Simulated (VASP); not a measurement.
# GaNi (Pm-3m) in VASP: a series of runs

The runs below take GaNi through single point, with PBEsol.

Everything below comes from runs of VASP 6.6.1. Logs are shortened: lines on timing, memory, paths and dates and some standing lists are left out, and cuts for length are marked.

## (1) The cell of the first run

The structure is cubic, space group Pm-3m (No. 221). The conventional cell has a = 2.844 Å, b = 2.844 Å, c = 2.844 Å, α = 90.00°, β = 90.00°, γ = 90.00°. Within 3.3 Å of Ga (site symmetry m-3m) lie 8 Ni at 2.46 Å and 6 Ga at 2.84 Å. Within 3.3 Å of Ni (site symmetry m-3m) lie 8 Ga at 2.46 Å and 6 Ni at 2.84 Å.

## (2) Single point, PBEsol (11.50 Å³/atom)

Contents of INCAR:

```
PREC = Accurate
ENCUT = 520
EDIFF = 1E-6
ISMEAR = 0
SIGMA = 0.1
LREAL = False
LASPH = True
NELM = 100
ALGO = Normal
ISIF = 2
LWAVE = False
LCHARG = False
GGA = PS
NBANDS = 18
```

Contents of KPOINTS:

```
Automatic mesh
0
Gamma
  14 14 14
```

Contents of POSCAR:

```
GaNi
1.0
    2.8438229016      0.0000000000      0.0000000000
    0.0000000000      2.8438229016      0.0000000000
    0.0000000000      0.0000000000      2.8438229016
Ga Ni
1 1
Direct
    0.0000000000      0.0000000000      0.0000000000
    0.5000000000      0.5000000000      0.5000000000
```

Potentials or basis: VASP PAW PBE potentials, release 64 (Ga_d, Ni).

On the command line:

```console
$ cat potpaw_PBE.64/Ga_d/POTCAR potpaw_PBE.64/Ni/POTCAR > POTCAR
$ mpirun -np 1 vasp_std > vasp.out
```

OUTCAR:

```text
PREC = Accurate
   ENCUT = 520
   EDIFF = 1E-6
   ISMEAR = 0
   LREAL = False
   LASPH = True
   NELM = 100
   ISIF = 2
   GGA = PS

 ion  position               nearest neighbor table
   1  0.000  0.000  0.000-   2 2.46   2 2.46   2 2.46   2 2.46   2 2.46   2 2.46   2 2.46   2 2.46

   2  0.500  0.500  0.500-   1 2.46   1 2.46   1 2.46   1 2.46   1 2.46   1 2.46   1 2.46   1 2.46

  LATTYP: Found a simple cubic cell.
 ALAT       =     2.8438229016

  Lattice vectors:

 A1 = (   2.8438229016,   0.0000000000,   0.0000000000)
 A2 = (   0.0000000000,   2.8438229016,   0.0000000000)
 A3 = (   0.0000000000,   0.0000000000,   2.8438229016)

Analysis of symmetry for initial positions (statically):
=====================================================================
 Subroutine PRICEL returns:
 Original cell was already a primitive cell.

 Routine SETGRP: Setting up the symmetry group for a
 simple cubic supercell.

 Subroutine GETGRP returns: Found 48 space group operations
 (whereof 48 operations were pure point group operations)
 out of a pool of 48 trial point group operations.

The static configuration has the point symmetry O_h .

Analysis of symmetry for dynamics (positions and initial velocities):
=====================================================================
 Subroutine PRICEL returns:
 Original cell was already a primitive cell.

 Routine SETGRP: Setting up the symmetry group for a
 simple cubic supercell.

 Subroutine GETGRP returns: Found 48 space group operations
 (whereof 48 operations were pure point group operations)
 out of a pool of 48 trial point group operations.

The dynamic configuration has the point symmetry O_h .

 Subroutine INISYM returns: Found 48 space group operations
 (whereof 48 operations are pure point group operations),
 and found     1 'primitive' translations

----------------------------------------------------------------------------------------

                                     Primitive cell

  volume of cell :      22.9989

  direct lattice vectors                    reciprocal lattice vectors
     2.843822902  0.000000000  0.000000000     0.351639337  0.000000000  0.000000000
     0.000000000  2.843822902  0.000000000     0.000000000  0.351639337  0.000000000
     0.000000000  0.000000000  2.843822902     0.000000000  0.000000000  0.351639337

  length of vectors
     2.843822902  2.843822902  2.843822902     0.351639337  0.351639337  0.351639337

  position of ions in fractional coordinates (direct lattice)
     0.000000000  0.000000000  0.000000000
     0.500000000  0.500000000  0.500000000

  ion indices of the primitive-cell ions
   primitive index   ion index
                 1           1
                 2           2

----------------------------------------------------------------------------------------

 KPOINTS: Automatic mesh

Automatic generation of k-mesh.
 Grid dimensions read from file:
 generate k-points for:   14   14   14

 Generating k-lattice:

  Cartesian coordinates                     Fractional coordinates (reciprocal lattice)
     0.025117096  0.000000000  0.000000000     0.071428571  0.000000000  0.000000000
     0.000000000  0.025117096  0.000000000     0.000000000  0.071428571  0.000000000
     0.000000000  0.000000000  0.025117096     0.000000000  0.000000000  0.071428571

  Length of vectors
     0.025117096  0.025117096  0.025117096

  Shift w.r.t. Gamma in fractional coordinates (k-lattice)
     0.000000000  0.000000000  0.000000000

 Subroutine IBZKPT returns following result:
 ===========================================

 Found    120 irreducible k-points:

 Following reciprocal coordinates:
            Coordinates               Weight
  0.000000  0.000000  0.000000      1.000000
  0.071429  0.000000  0.000000      6.000000
  0.142857  0.000000  0.000000      6.000000
  0.214286  0.000000  0.000000      6.000000
  0.285714  0.000000  0.000000      6.000000
  0.357143  0.000000  0.000000      6.000000
[... 16 lines left out ...]
  0.285714  0.214286  0.000000     24.000000
  0.357143  0.214286  0.000000     24.000000
 [... further k-points ...]
   k-points           NKPTS =    120   k-points in BZ     NKDIM =    120   number of bands    NBANDS=     18
   number of dos      NEDOS =    301   number of ions     NIONS =      2
   total plane-waves  NPLWV =  13824
   dimension x,y,z NGX =    24 NGY =   24 NGZ =   24
   dimension x,y,z NGXF=    48 NGYF=   48 NGZF=   48
   ions per type =               1   1
   NGX,Y,Z   is equivalent  to a cutoff of  14.03, 14.03, 14.03 a.u.
   NGXF,Y,Z  is equivalent  to a cutoff of  28.06, 28.06, 28.06 a.u.
 SYSTEM =  unknown system
   PREC   = accura    normal or accurate (medium, high low for compatibility)
   ISTART =      0    job   : 0-new  1-cont  2-samecut
   ICHARG =      2    charge: 1-file 2-atom 10-const
   ISPIN  =      1    spin polarized calculation?
   LNONCOLLINEAR =      F non collinear calculations
   LSORBIT =      F    spin-orbit coupling
   LASPH  =      T    aspherical Exc in radial PAW
   ENCUT  =  520.0 eV  38.22 Ry    6.18 a.u.   5.29  5.29  5.29*2*pi/ulx,y,z
   NELM   =    100;   NELMIN=  2; NELMDL= -5     # of ELM steps
   EDIFF  = 0.1E-05   stopping-criterion for ELM
   LREAL  =      F    real-space projection
   EDIFFG = 0.1E-04   stopping-criterion for IOM
   NSW    =      0    number of steps for IOM
   IBRION =     -1    ionic relax: 0-MD 1-quasi-New 2-CG
   NFREE  =      0    steps in history (QN), initial steepest desc. (CG)
   ISIF   =      2    stress and relaxation
   ISYM   =      2    0-nonsym 1-usesym 2-fastsym
   POTIM  = 0.5000    time-step for ionic-motion
   TEBEG  =    0.0;   TEEND  =   0.0 temperature during run
   PSTRESS=    0.0 pullay stress
   NELECT =      23.0000    total number of electrons
   NUPDOWN=      -1.0000    fix difference up-down
   EMIN   =  10.00;   EMAX   =-10.00  energy-range for DOS
   EFERMI =   0.00;   METHOD = LEGACY
   ISMEAR =     0;   SIGMA  =   0.10  broadening in eV -4-tet -1-fermi 0-gaus
   EFERMI_NEDOS =   21; number of points for ismear=-14 and -15
   IALGO  =     38    algorithm
   IMIX   =      4    mixing-type and parameters
     AMIX     =   0.40;   BMIX     =  1.00
     AMIX_MAG =   1.60;   BMIX_MAG =  1.00
  volume/ion in A,a.u.               =      11.50        77.60
  Fermi-wavevector in a.u.,A,eV,Ry     =   1.637124  3.093716 36.465992  2.680175
  Thomas-Fermi vector in A             =   2.728316
   LORBIT       =      0    0 simple, 1 ext, 2 COOP (PROOUT), +10 PAW based schemes
   GGA     = PS    functional components
   LHFCALC =     F    Hartree Fock is set to
   AEXX    =    0.0000 exact exchange contribution
   IVDW    =     0    specifies the selected vdW correction
   LEPSILON=     F    determine dielectric tensor
   LRPA    =     F    only Hartree local field effects (RPA)
 non-spin polarized calculation
 Gauss-broadening in eV      SIGMA  =   0.10
  energy-cutoff  :      520.00
  volume of cell :       23.00
 maximum number of plane-waves:       639
 NGX is ok and might be reduce to    24
   NGX = 11   NGY = 11   NGZ = 11

 number of electron      23.0000004 magnetization

 Free energy of the ion-electron system (eV)
  ---------------------------------------------------
  ext. energy  EPLUGINS =         0.00000000
  ---------------------------------------------------
  free energy    TOTEN  =       -10.31720468 eV

  energy without entropy =      -10.31308566  energy(sigma->0) =      -10.31514517

 E-fermi :   9.9396     XC(G=0): -13.5026

 val. band max:        9.8596759517   @ k =   0.4286   0.4286   0.2143
 cond. band min:       9.9522837645   @ k =   0.4286   0.3571   0.2143
 fundamental gap:      0.0926078128
 Fermi energy:         9.9395778347

 k-point     1 :       0.0000    0.0000    0.0000
  band No.  band energies     occupation
      1      -5.4040      2.00000
      2      -5.4040      2.00000
      3      -5.0207      2.00000
      4      -5.0207      2.00000
      5      -5.0207      2.00000
      6      -2.6996      2.00000
[... 10 lines left out ...]
     17      22.2970      0.00000
     18      33.1810      0.00000

 k-point     2 :       0.0714    0.0000    0.0000
  band No.  band energies     occupation
      1      -5.4009      2.00000
      2      -5.3893      2.00000
      3      -5.0263      2.00000
      4      -5.0263      2.00000
      5      -5.0195      2.00000
      6      -2.6009      2.00000
[... 10 lines left out ...]
     17      22.8414      0.00000
     18      32.2440      0.00000

 k-point     3 :       0.1429    0.0000    0.0000
  band No.  band energies     occupation
      1      -5.3924      2.00000
      2      -5.3492      2.00000
      3      -5.0417      2.00000
      4      -5.0417      2.00000
      5      -5.0160      2.00000
      6      -2.3041      2.00000
[... 10 lines left out ...]
     17      24.7980      0.00000
     18      30.6173      0.00000

 k-point     4 :       0.2143    0.0000    0.0000
  band No.  band energies     occupation
      1      -5.3802      2.00000
      2      -5.2935      2.00000
      3      -5.0640      2.00000
      4      -5.0640      2.00000
      5      -5.0109      2.00000
      6      -1.8088      2.00000
[... 375 lines left out ...]
      4      -5.0683      2.00000
      5      -5.0523      2.00000
      6      -0.9402      2.00000
[... 10 lines left out ...]
     17      27.1503      0.00000
     18      28.7961      0.00000

 k-point    23 :       0.2857    0.2143    0.0000
  band No.  band energies     occupation
      1      -5.3085      2.00000
      2      -5.1755      2.00000
      3      -5.1475      2.00000
      4      -5.0903      2.00000
      5      -5.0563      2.00000
      6      -0.2760      2.00000
[... 10 lines left out ...]
     17      27.3216      0.00000
     18      27.7593      0.00000

 k-point    24 :       0.3571    0.2143    0.0000
  band No.  band energies     occupation
      1      -5.2962      2.00000
      2      -5.2093      2.00000
      3      -5.1141      2.00000
      4      -5.0923      2.00000
      5      -5.0557      2.00000
      6       0.5538      2.00000
[... 10 lines left out ...]
     17      25.6703      0.00000
     18      26.6666      0.00000

 [... further k-points ...]
[... 5 lines left out ...]
  --------------------------------------------------------------------------------------
  -------------------------------------------------------------------------------------
  Total        0.8773051      0.8773051      0.8773051      0.0000000     -0.0000000      0.0000000
  in kB       61.1158145     61.1158145     61.1158145      0.0000000     -0.0000000      0.0000000
  external PRESSURE =      61.1158145 kB  Pullay stress =       0.0000000 kB

 VOLUME and BASIS-vectors are now :
 -----------------------------------------------------------------------------
  energy-cutoff  :      520.00
  volume of cell :       23.00
      direct lattice vectors                 reciprocal lattice vectors
     2.843822902  0.000000000  0.000000000     0.351639337  0.000000000  0.000000000
     0.000000000  2.843822902  0.000000000     0.000000000  0.351639337  0.000000000
     0.000000000  0.000000000  2.843822902     0.000000000  0.000000000  0.351639337

 POSITION                                       TOTAL-FORCE (eV/Angst)
 -----------------------------------------------------------------------------------
      0.00000      0.00000      0.00000         0.000000      0.000000      0.000000
      1.42191      1.42191      1.42191         0.000000      0.000000      0.000000
 -----------------------------------------------------------------------------------
    total drift:                                0.000000      0.000000     -0.000000

  FREE ENERGIE OF THE ION-ELECTRON SYSTEM (eV)
  ---------------------------------------------------
  free  energy   TOTEN  =       -10.3172046832 eV

  energy  without entropy=      -10.3130856630  energy(sigma->0) =      -10.31514517
```

It took 13 s on 1 thread of Intel Xeon 6975P-C (Granite Rapids), shared host; peak memory 0.17 GiB.

Results:

```
Free energy            : -10.3172 eV
Pressure               : 6.1 GPa
Band gap on the k mesh : zero (an odd number of electrons rules out a gap without spin polarisation)
```

Caveat: the PAW data sets were made with another functional, which shifts forces and pressure a little.

## (3) Single point, PBEsol

This run uses another cell than the first one, of 11.86 Å³/atom.

Contents of INCAR:

```
  PREC = Accurate
  ENCUT = 520
  EDIFF = 1E-7
  ISMEAR = 0
  SIGMA = 0.1
  LREAL = False
  LASPH = True
  NELM = 80
  ALGO = Fast
  ISIF = 2
  LWAVE = False
  LCHARG = False
  GGA = PS
  NBANDS = 18
```

Contents of KPOINTS:

```
regular mesh
0
Gamma
  14 14 14
```

Contents of POSCAR:

```
GaNi
1.0
    2.8728435070      0.0000000000      0.0000000000
    0.0000000000      2.8728435070      0.0000000000
    0.0000000000      0.0000000000      2.8728435070
Ga Ni
1 1
Direct
    0.0000000000      0.0000000000      0.0000000000
    0.5000000000      0.5000000000      0.5000000000
```

Potentials or basis: VASP PAW PBE potentials, release 64 (Ga_d, Ni).

On the command line:

```console
$ cat potpaw_PBE.64/Ga_d/POTCAR potpaw_PBE.64/Ni/POTCAR > POTCAR
$ mpirun -np 1 vasp_std > vasp.out
```

Wall time 27 s (1 thread of Intel Xeon 6975P-C (Granite Rapids), shared host); peak memory 0.18 GiB.

Results (log left out):

* Free energy: -10.3311 eV
* Pressure: 0.3 GPa
* Band gap on the k mesh: zero (an odd number of electrons rules out a gap without spin polarisation)

Levels at points of the mesh, in eV from the Fermi level:
```csv
k point,band 10,band 11,band 12,band 13,band 14,band 15
"(0.00, 0.00, 0.00)",-1.45,-1.45,4.94,4.94,4.94,10.66
"(0.50, 0.00, 0.00)",-2.31,-1.45,-0.65,10.30,10.30,11.66
"(0.50, 0.50, 0.00)",-1.87,-1.87,-0.98,1.50,2.35,11.52
"(0.50, 0.50, 0.50)",-0.95,0.58,3.47,3.47,3.47,4.12
```

Caveat: the PAW data sets were made with another functional, which shifts forces and pressure a little.

## (4) Single point, PBEsol

This run uses another cell than the first one, of 12.02 Å³/atom.

Contents of INCAR:

```
SYSTEM = GaNi
PREC = Accurate
ENCUT = 520
EDIFF = 1E-7
ISMEAR = 0
SIGMA = 0.1
LREAL = .FALSE.
LASPH = .TRUE.
NELM = 100
ALGO = Normal
ISIF = 2
LWAVE = .FALSE.
LCHARG = .TRUE.
GGA = PS
LELF = .TRUE.
LVHAR = .TRUE.
NBANDS = 18
```

Contents of KPOINTS:

```
Automatic mesh
0
G
  14 14 14
  0 0 0
```

Contents of POSCAR:

```
GaNi
1.0
    2.8860000000      0.0000000000      0.0000000000
    0.0000000000      2.8860000000      0.0000000000
    0.0000000000      0.0000000000      2.8860000000
Ga Ni
1 1
Direct
    0.0000000000      0.0000000000      0.0000000000
    0.5000000000      0.5000000000      0.5000000000
```

On the command line:

```console
$ cat potpaw_PBE.64/Ga_d/POTCAR potpaw_PBE.64/Ni/POTCAR > POTCAR
$ mpirun -np 1 vasp_std > vasp.out
```

It took 16 s on 1 thread of Intel Xeon 6975P-C (Granite Rapids), shared host; peak memory 0.18 GiB.

It converged, with:

| Property | Result |
| --- | --- |
| Free energy | -10.3293 eV |
| Pressure | -2.0 GPa |
| Band gap on the k mesh | zero (an odd number of electrons rules out a gap without spin polarisation) |

Levels at points of the mesh, in eV from the Fermi level:
```
           k point  band 9  band 10  band 11  band 12  band 13  band 14  band 15  band 16
(0.00, 0.00, 0.00)   -1.43    -1.43    -1.43     4.90     4.90     4.90    10.58    10.58
(0.50, 0.00, 0.00)   -2.27    -2.27    -1.42    -0.64    10.18    10.18    11.60    12.09
(0.50, 0.50, 0.00)   -2.87    -1.83    -1.83    -0.96     1.45     2.31    11.39    14.92
(0.50, 0.50, 0.50)   -0.93    -0.93     0.50     3.46     3.46     3.46     4.07     4.07
```

Caveat: the PAW data sets were made with another functional, which shifts forces and pressure a little. Spin polarisation is off, so any magnetic state and its effect on volume and gap are missing.

## (5) Summary

| cell | gap on the mesh (eV) | pressure (GPa) |
| --- | --- | --- |
| a = 2.844 Å, 2 atoms | none | 6.1 |
| a = 2.873 Å, 2 atoms | none | 0.3 |
| a = 2.886 Å, 2 atoms | none | -2.0 |

Alike in all rows: task single point; level PBEsol; potentials or basis VASP PAW PBE potentials, release 64 (Ga_d, Ni); no spin polarisation; k mesh 14 × 14 × 14; cutoff (eV) 520; smearing gaussian 0.1 eV.

Caveats: the PAW data sets were made with another functional, which shifts forces and pressure a little.

Total energies depend on the potentials used, so only differences within one code and one set of settings carry meaning.
